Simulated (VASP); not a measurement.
# HgPd (P4/mmm) in VASP: further runs

Runs on HgPd. Level: PBEsol. Tasks: single point, relaxation of cell and atoms.

All numbers are computed with VASP 6.6.1; they aren't measurements. Logs are shortened: lines on timing, memory, paths and dates and some standing lists are left out, and cuts for length are marked.

### Step 1. The cell of the first run

It takes space group P4/mmm (No. 123, tetragonal). Conventional cell: a = 3.009 Å, b = 3.009 Å, c = 3.744 Å, α = 90.00°, β = 90.00°, γ = 90.00°. Hg (site symmetry 4/mmm) has 8 Pd at 2.83 Å and 6 Hg at 3.01 to 3.74 Å within 3.8 Å. Within 3.8 Å of Pd (site symmetry 4/mmm) lie 8 Hg at 2.83 Å and 6 Pd at 3.01 to 3.74 Å.

### Step 2. Single point, PBEsol

INCAR

```
SYSTEM = HgPd
PREC = Accurate
ENCUT = 520
EDIFF = 1E-6
ISMEAR = 0
SIGMA = 0.1
LREAL = .False.
LASPH = .True.
NELM = 100
ALGO = Normal
ISIF = 2
LWAVE = .False.
LCHARG = .False.
GGA = PS
NBANDS = 18
```

KPOINTS

```
Automatic mesh
0
Gamma
  14 14 12
  0 0 0
```

POSCAR

```
HgPd
1.0
    3.0087223873      0.0000000000      0.0000000000
    0.0000000000      3.0087223873      0.0000000000
    0.0000000000      0.0000000000      3.7437176306
Hg Pd
1 1
Direct
    0.0000000000      0.0000000000      0.0000000000
    0.5000000000      0.5000000000      0.5000000000
```

Potentials or basis: VASP PAW PBE potentials, release 64 (Hg, Pd).

Started as:

```console
> cat potpaw_PBE.64/Hg/POTCAR potpaw_PBE.64/Pd/POTCAR > POTCAR
> mpirun -np 1 vasp_std > vasp.out
```

OUTCAR:

```text
SYSTEM = HgPd
   PREC = Accurate
   ENCUT = 520
   EDIFF = 1E-6
   ISMEAR = 0
   LREAL = .False.
   LASPH = .True.
   NELM = 100
   ISIF = 2
   GGA = PS

 ion  position               nearest neighbor table
   1  0.000  0.000  0.000-   2 2.83   2 2.83   2 2.83   2 2.83   2 2.83   2 2.83   2 2.83   2 2.83

   2  0.500  0.500  0.500-   1 2.83   1 2.83   1 2.83   1 2.83   1 2.83   1 2.83   1 2.83   1 2.83

  LATTYP: Found a simple tetragonal cell.
 ALAT       =     3.0087223873
 C/A-ratio  =     1.2442881558

  Lattice vectors:

 A1 = (   3.0087223873,   0.0000000000,   0.0000000000)
 A2 = (   0.0000000000,   3.0087223873,   0.0000000000)
 A3 = (   0.0000000000,   0.0000000000,   3.7437176306)

Analysis of symmetry for initial positions (statically):
=====================================================================
 Subroutine PRICEL returns:
 Original cell was already a primitive cell.

 Routine SETGRP: Setting up the symmetry group for a
 simple tetragonal supercell.

 Subroutine GETGRP returns: Found 16 space group operations
 (whereof 16 operations were pure point group operations)
 out of a pool of 16 trial point group operations.

The static configuration has the point symmetry D_4h.

Analysis of symmetry for dynamics (positions and initial velocities):
=====================================================================
 Subroutine PRICEL returns:
 Original cell was already a primitive cell.

 Routine SETGRP: Setting up the symmetry group for a
 simple tetragonal supercell.

 Subroutine GETGRP returns: Found 16 space group operations
 (whereof 16 operations were pure point group operations)
 out of a pool of 16 trial point group operations.

The dynamic configuration has the point symmetry D_4h.

 Subroutine INISYM returns: Found 16 space group operations
 (whereof 16 operations are pure point group operations),
 and found     1 'primitive' translations

----------------------------------------------------------------------------------------

                                     Primitive cell

  volume of cell :      33.8897

  direct lattice vectors                    reciprocal lattice vectors
     3.008722387  0.000000000  0.000000000     0.332366989  0.000000000  0.000000000
     0.000000000  3.008722387  0.000000000     0.000000000  0.332366989  0.000000000
     0.000000000  0.000000000  3.743717631     0.000000000  0.000000000  0.267114163

  length of vectors
     3.008722387  3.008722387  3.743717631     0.332366989  0.332366989  0.267114163

  position of ions in fractional coordinates (direct lattice)
     0.000000000  0.000000000  0.000000000
     0.500000000  0.500000000  0.500000000

  ion indices of the primitive-cell ions
   primitive index   ion index
                 1           1
                 2           2

----------------------------------------------------------------------------------------

 KPOINTS: Automatic mesh

Automatic generation of k-mesh.
 Grid dimensions read from file:
 generate k-points for:   14   14   12

 Generating k-lattice:

  Cartesian coordinates                     Fractional coordinates (reciprocal lattice)
     0.023740499  0.000000000  0.000000000     0.071428571  0.000000000  0.000000000
     0.000000000  0.023740499  0.000000000     0.000000000  0.071428571  0.000000000
     0.000000000  0.000000000  0.022259514     0.000000000  0.000000000  0.083333333

  Length of vectors
     0.023740499  0.023740499  0.022259514

  Shift w.r.t. Gamma in fractional coordinates (k-lattice)
     0.000000000  0.000000000  0.000000000

 Subroutine IBZKPT returns following result:
 ===========================================

 Found    252 irreducible k-points:

 Following reciprocal coordinates:
            Coordinates               Weight
  0.000000  0.000000  0.000000      1.000000
  0.071429  0.000000  0.000000      4.000000
  0.142857  0.000000  0.000000      4.000000
  0.214286  0.000000  0.000000      4.000000
  0.285714  0.000000  0.000000      4.000000
  0.357143  0.000000  0.000000      4.000000
[... 16 lines left out ...]
  0.285714  0.214286  0.000000      8.000000
  0.357143  0.214286  0.000000      8.000000
 [... further k-points ...]
   k-points           NKPTS =    252   k-points in BZ     NKDIM =    252   number of bands    NBANDS=     18
   number of dos      NEDOS =    301   number of ions     NIONS =      2
   total plane-waves  NPLWV =  16128
   dimension x,y,z NGX =    24 NGY =   24 NGZ =   28
   dimension x,y,z NGXF=    48 NGYF=   48 NGZF=   56
   ions per type =               1   1
   NGX,Y,Z   is equivalent  to a cutoff of  13.26, 13.26, 12.43 a.u.
   NGXF,Y,Z  is equivalent  to a cutoff of  26.52, 26.52, 24.87 a.u.
 SYSTEM =  HgPd
   PREC   = accura    normal or accurate (medium, high low for compatibility)
   ISTART =      0    job   : 0-new  1-cont  2-samecut
   ICHARG =      2    charge: 1-file 2-atom 10-const
   ISPIN  =      1    spin polarized calculation?
   LNONCOLLINEAR =      F non collinear calculations
   LSORBIT =      F    spin-orbit coupling
   LASPH  =      T    aspherical Exc in radial PAW
   ENCUT  =  520.0 eV  38.22 Ry    6.18 a.u.   5.59  5.59  6.96*2*pi/ulx,y,z
   NELM   =    100;   NELMIN=  2; NELMDL= -5     # of ELM steps
   EDIFF  = 0.1E-05   stopping-criterion for ELM
   LREAL  =      F    real-space projection
   EDIFFG = 0.1E-04   stopping-criterion for IOM
   NSW    =      0    number of steps for IOM
   IBRION =     -1    ionic relax: 0-MD 1-quasi-New 2-CG
   NFREE  =      0    steps in history (QN), initial steepest desc. (CG)
   ISIF   =      2    stress and relaxation
   ISYM   =      2    0-nonsym 1-usesym 2-fastsym
   POTIM  = 0.5000    time-step for ionic-motion
   TEBEG  =    0.0;   TEEND  =   0.0 temperature during run
   PSTRESS=    0.0 pullay stress
   NELECT =      22.0000    total number of electrons
   NUPDOWN=      -1.0000    fix difference up-down
   EMIN   =  10.00;   EMAX   =-10.00  energy-range for DOS
   EFERMI =   0.00;   METHOD = LEGACY
   ISMEAR =     0;   SIGMA  =   0.10  broadening in eV -4-tet -1-fermi 0-gaus
   EFERMI_NEDOS =   21; number of points for ismear=-14 and -15
   IALGO  =     38    algorithm
   IMIX   =      4    mixing-type and parameters
     AMIX     =   0.40;   BMIX     =  1.00
     AMIX_MAG =   1.60;   BMIX_MAG =  1.00
  volume/ion in A,a.u.               =      16.94       114.35
  Fermi-wavevector in a.u.,A,eV,Ry     =   1.417512  2.678708 27.338718  2.009339
  Thomas-Fermi vector in A             =   2.538734
   LORBIT       =      0    0 simple, 1 ext, 2 COOP (PROOUT), +10 PAW based schemes
   GGA     = PS    functional components
   LHFCALC =     F    Hartree Fock is set to
   AEXX    =    0.0000 exact exchange contribution
   IVDW    =     0    specifies the selected vdW correction
   LEPSILON=     F    determine dielectric tensor
   LRPA    =     F    only Hartree local field effects (RPA)
 non-spin polarized calculation
 Gauss-broadening in eV      SIGMA  =   0.10
  energy-cutoff  :      520.00
  volume of cell :       33.89
 maximum number of plane-waves:       927
 NGX is ok and might be reduce to    24
   NGX = 11   NGY = 11   NGZ = 13

 number of electron      21.9999999 magnetization

 Free energy of the ion-electron system (eV)
  ---------------------------------------------------
  ext. energy  EPLUGINS =         0.00000000
  ---------------------------------------------------
  free energy    TOTEN  =        -6.98530751 eV

  energy without entropy =       -6.98295409  energy(sigma->0) =       -6.98413080

 E-fermi :   6.7813     XC(G=0): -12.7336

 val. band max:        6.7481504085   @ k =   0.5000   0.5000   0.0000
 cond. band min:       6.7891133446   @ k =   0.4286   0.0714   0.4167
 fundamental gap:      0.0409629361
 Fermi energy:         6.7813128422

 k-point     1 :       0.0000    0.0000    0.0000
  band No.  band energies     occupation
      1      -3.0310      2.00000
      2      -1.8213      2.00000
      3      -1.4934      2.00000
      4      -0.1830      2.00000
      5      -0.1830      2.00000
      6       0.3364      2.00000
[... 10 lines left out ...]
     17      22.3445      0.00000
     18      23.3277      0.00000

 k-point     2 :       0.0714    0.0000    0.0000
  band No.  band energies     occupation
      1      -2.9247      2.00000
      2      -1.7724      2.00000
      3      -1.4550      2.00000
      4      -0.2192      2.00000
      5      -0.1672      2.00000
      6       0.3036      2.00000
[... 10 lines left out ...]
     17      22.4374      0.00000
     18      23.6351      0.00000

 k-point     3 :       0.1429    0.0000    0.0000
  band No.  band energies     occupation
      1      -2.6251      2.00000
      2      -1.6239      2.00000
      3      -1.3377      2.00000
      4      -0.3194      2.00000
      5      -0.1222      2.00000
      6       0.2127      2.00000
[... 10 lines left out ...]
     17      22.6263      0.00000
     18      23.5790      0.00000

 k-point     4 :       0.2143    0.0000    0.0000
  band No.  band energies     occupation
      1      -2.2141      2.00000
      2      -1.3622      2.00000
      3      -1.1198      2.00000
      4      -0.4610      2.00000
      5      -0.0555      2.00000
      6       0.0844      2.00000
[... 375 lines left out ...]
      4      -0.6227      2.00000
      5      -0.3190      2.00000
      6      -0.0402      2.00000
[... 10 lines left out ...]
     17      22.4326      0.00000
     18      23.2346      0.00000

 k-point    23 :       0.2857    0.2143    0.0000
  band No.  band energies     occupation
      1      -1.1827      2.00000
      2      -0.9364      2.00000
      3      -0.7611      2.00000
      4      -0.6967      2.00000
      5      -0.4140      2.00000
      6       0.2630      2.00000
[... 10 lines left out ...]
     17      21.1136      0.00000
     18      21.8995      0.00000

 k-point    24 :       0.3571    0.2143    0.0000
  band No.  band energies     occupation
      1      -1.1245      2.00000
      2      -0.9008      2.00000
      3      -0.8632      2.00000
      4      -0.5922      2.00000
      5      -0.4793      2.00000
      6       1.0599      2.00000
[... 10 lines left out ...]
     17      19.9415      0.00000
     18      20.4512      0.00000

 [... further k-points ...]

------------------------ aborting loop because EDIFF is reached ----------------------------------------

  FORCE on cell =-STRESS in cart. coord.  units (eV):
  Direction    XX          YY          ZZ          XY          YZ          ZX
  --------------------------------------------------------------------------------------
  -------------------------------------------------------------------------------------
  Total        0.2102940      0.2102940      0.2284661      0.0000000      0.0000000     -0.0000000
  in kB        9.9419186      9.9419186     10.8010275      0.0000000      0.0000000     -0.0000000
  external PRESSURE =      10.2282882 kB  Pullay stress =       0.0000000 kB

 VOLUME and BASIS-vectors are now :
 -----------------------------------------------------------------------------
  energy-cutoff  :      520.00
  volume of cell :       33.89
      direct lattice vectors                 reciprocal lattice vectors
     3.008722387  0.000000000  0.000000000     0.332366989  0.000000000  0.000000000
     0.000000000  3.008722387  0.000000000     0.000000000  0.332366989  0.000000000
     0.000000000  0.000000000  3.743717631     0.000000000  0.000000000  0.267114163

 POSITION                                       TOTAL-FORCE (eV/Angst)
 -----------------------------------------------------------------------------------
      0.00000      0.00000      0.00000         0.000000      0.000000      0.000000
      1.50436      1.50436      1.87186         0.000000      0.000000      0.000000
 -----------------------------------------------------------------------------------
    total drift:                                0.000000      0.000000     -0.000000

  FREE ENERGIE OF THE ION-ELECTRON SYSTEM (eV)
  ---------------------------------------------------
  free  energy   TOTEN  =        -6.9853075149 eV

  energy  without entropy=       -6.9829540946  energy(sigma->0) =       -6.98413080
```

Run time: 57 s. Hardware: 1 thread of Intel Xeon Platinum 8488C (Sapphire Rapids), shared host; peak memory 0.28 GiB.

Results:

| Item | Value |
| --- | --- |
| Free energy | -6.9853 eV |
| Pressure | 1.0 GPa |
| Band gap on the k mesh | zero (bands 11 and 12 overlap by 3.94 eV) |

Levels at points of the mesh, in eV from the Fermi level:
| k point | band 8 | band 9 | band 10 | band 11 | band 12 | band 13 | band 14 | band 15 |
| --- | --- | --- | --- | --- | --- | --- | --- | --- |
| (0.00, 0.00, 0.00) | -2.75 | -1.49 | -1.49 | -1.33 | 2.38 | 8.15 | 8.36 | 8.36 |
| (0.50, 0.00, 0.00) | -3.54 | -3.47 | -2.41 | -1.94 | 0.29 | 9.67 | 10.01 | 10.87 |
| (0.50, 0.50, 0.00) | -1.67 | -1.67 | -0.77 | -0.03 | -0.03 | 3.27 | 6.48 | 10.12 |
| (0.00, 0.00, 0.50) | -3.82 | -2.34 | -2.34 | -1.96 | -1.49 | 12.93 | 12.93 | 14.29 |
| (0.50, 0.00, 0.50) | -1.69 | -1.59 | -1.48 | -1.34 | -0.88 | 1.95 | 4.46 | 13.77 |
| (0.50, 0.50, 0.50) | -4.07 | -1.70 | -0.76 | 1.65 | 5.40 | 5.40 | 6.40 | 6.40 |

Caveat: the PAW data sets were made with another functional, which shifts forces and pressure a little; spin-orbit coupling is left out, which moves the levels of the heavy elements.

### Step 3. Relaxation of cell and atoms, PBEsol

This run uses another cell than the first one, of 17.99 Å³/atom.

INCAR

```
  PREC = Accurate
  ENCUT = 600
  EDIFF = 1E-7
  ISMEAR = 0
  SIGMA = 0.1
  LREAL = F
  LASPH = T
  NELM = 100
  ALGO = Normal
  ISIF = 3
  LWAVE = F
  LCHARG = F
  GGA = PS
  IBRION = 2
  NSW = 70
  EDIFFG = -0.005
```

KPOINTS

```
Automatic mesh
0
Gamma
  14 14 12
```

POSCAR

```
HgPd
1.0
    3.0700519256      0.0000000000      0.0000000000
    0.0000000000      3.0700519256      0.0000000000
    0.0000000000      0.0000000000      3.8178252641
Hg Pd
1 1
Direct
    0.0000000000      0.0000000000      0.0000000000
    0.5000000000      0.5000000000      0.5000000000
```

Potentials or basis: VASP PAW PBE potentials, release 64 (Hg, Pd).

Started as:

```console
> cat potpaw_PBE.64/Hg/POTCAR potpaw_PBE.64/Pd/POTCAR > POTCAR
> mpirun -np 1 vasp_std > vasp.out
```

Run time: 7 min. Hardware: 1 thread of Intel Xeon Platinum 8488C (Sapphire Rapids), shared host; peak memory 0.34 GiB.

Results (log left out):

```
Free energy                           : -6.9870 eV
Relaxed volume                        : 17.07 Å³/atom
Relaxed cell                          : a = 3.016 Å, b = 3.016 Å, c = 3.754 Å, α = 90.00°, β = 90.00°, γ = 90.00°
Space group after relaxing (to 0.1 Å) : P4/mmm (No. 123)
Energy gained by relaxing             : 20.2 meV/atom
Ionic steps                           : 7
Pressure after relaxing               : 0.0 GPa
Band gap on the k mesh                : zero (bands 11 and 12 overlap by 3.92 eV)
```

Step by step:
```tsv
step	energy change (eV)	largest force (eV/Å)	pressure (GPa)	volume (Å³)
1	0.0000	0.0000	-6.61	35.98
2	0.0137	0.0000	9.80	32.25
3	-0.0404	0.0000	-0.08	34.16
4	-0.0404	0.0000	0.07	34.12
5	-0.0404	0.0000	-0.07	34.16
6	-0.0404	0.0000	-0.03	34.15
7	-0.0404	0.0000	-0.02	34.15
```

Final structure:
```
Hg Pd
1.0
     3.01575    0.00000    0.00000
     0.00000    3.01575    0.00000
     0.00000    0.00000    3.75443
Hg Pd
1 1
Direct
  0.00000 0.00000 0.00000
  0.50000 0.50000 0.50000
```

Levels at points of the mesh, in eV from the Fermi level:
```
           k point  band 9  band 10  band 11  band 12  band 13  band 14
(0.00, 0.00, 0.00)   -1.49    -1.49    -1.32     2.37     8.07     8.34
(0.50, 0.00, 0.00)   -3.43    -2.38    -1.92     0.29     9.61     9.94
(0.50, 0.50, 0.00)   -1.66    -0.76    -0.01    -0.01     3.22     6.43
(0.00, 0.00, 0.50)   -2.32    -2.32    -1.94    -1.47    12.86    12.86
(0.50, 0.00, 0.50)   -1.56    -1.48    -1.33    -0.85     1.91     4.42
(0.50, 0.50, 0.50)   -1.68    -0.76     1.62     5.37     5.37     6.37
```

Caveat: the PAW data sets were made with another functional, which shifts forces and pressure a little; spin-orbit coupling is left out, which moves the levels of the heavy elements.

The gap in the log of VASP goes by the Fermi energy; the results here count the filled bands.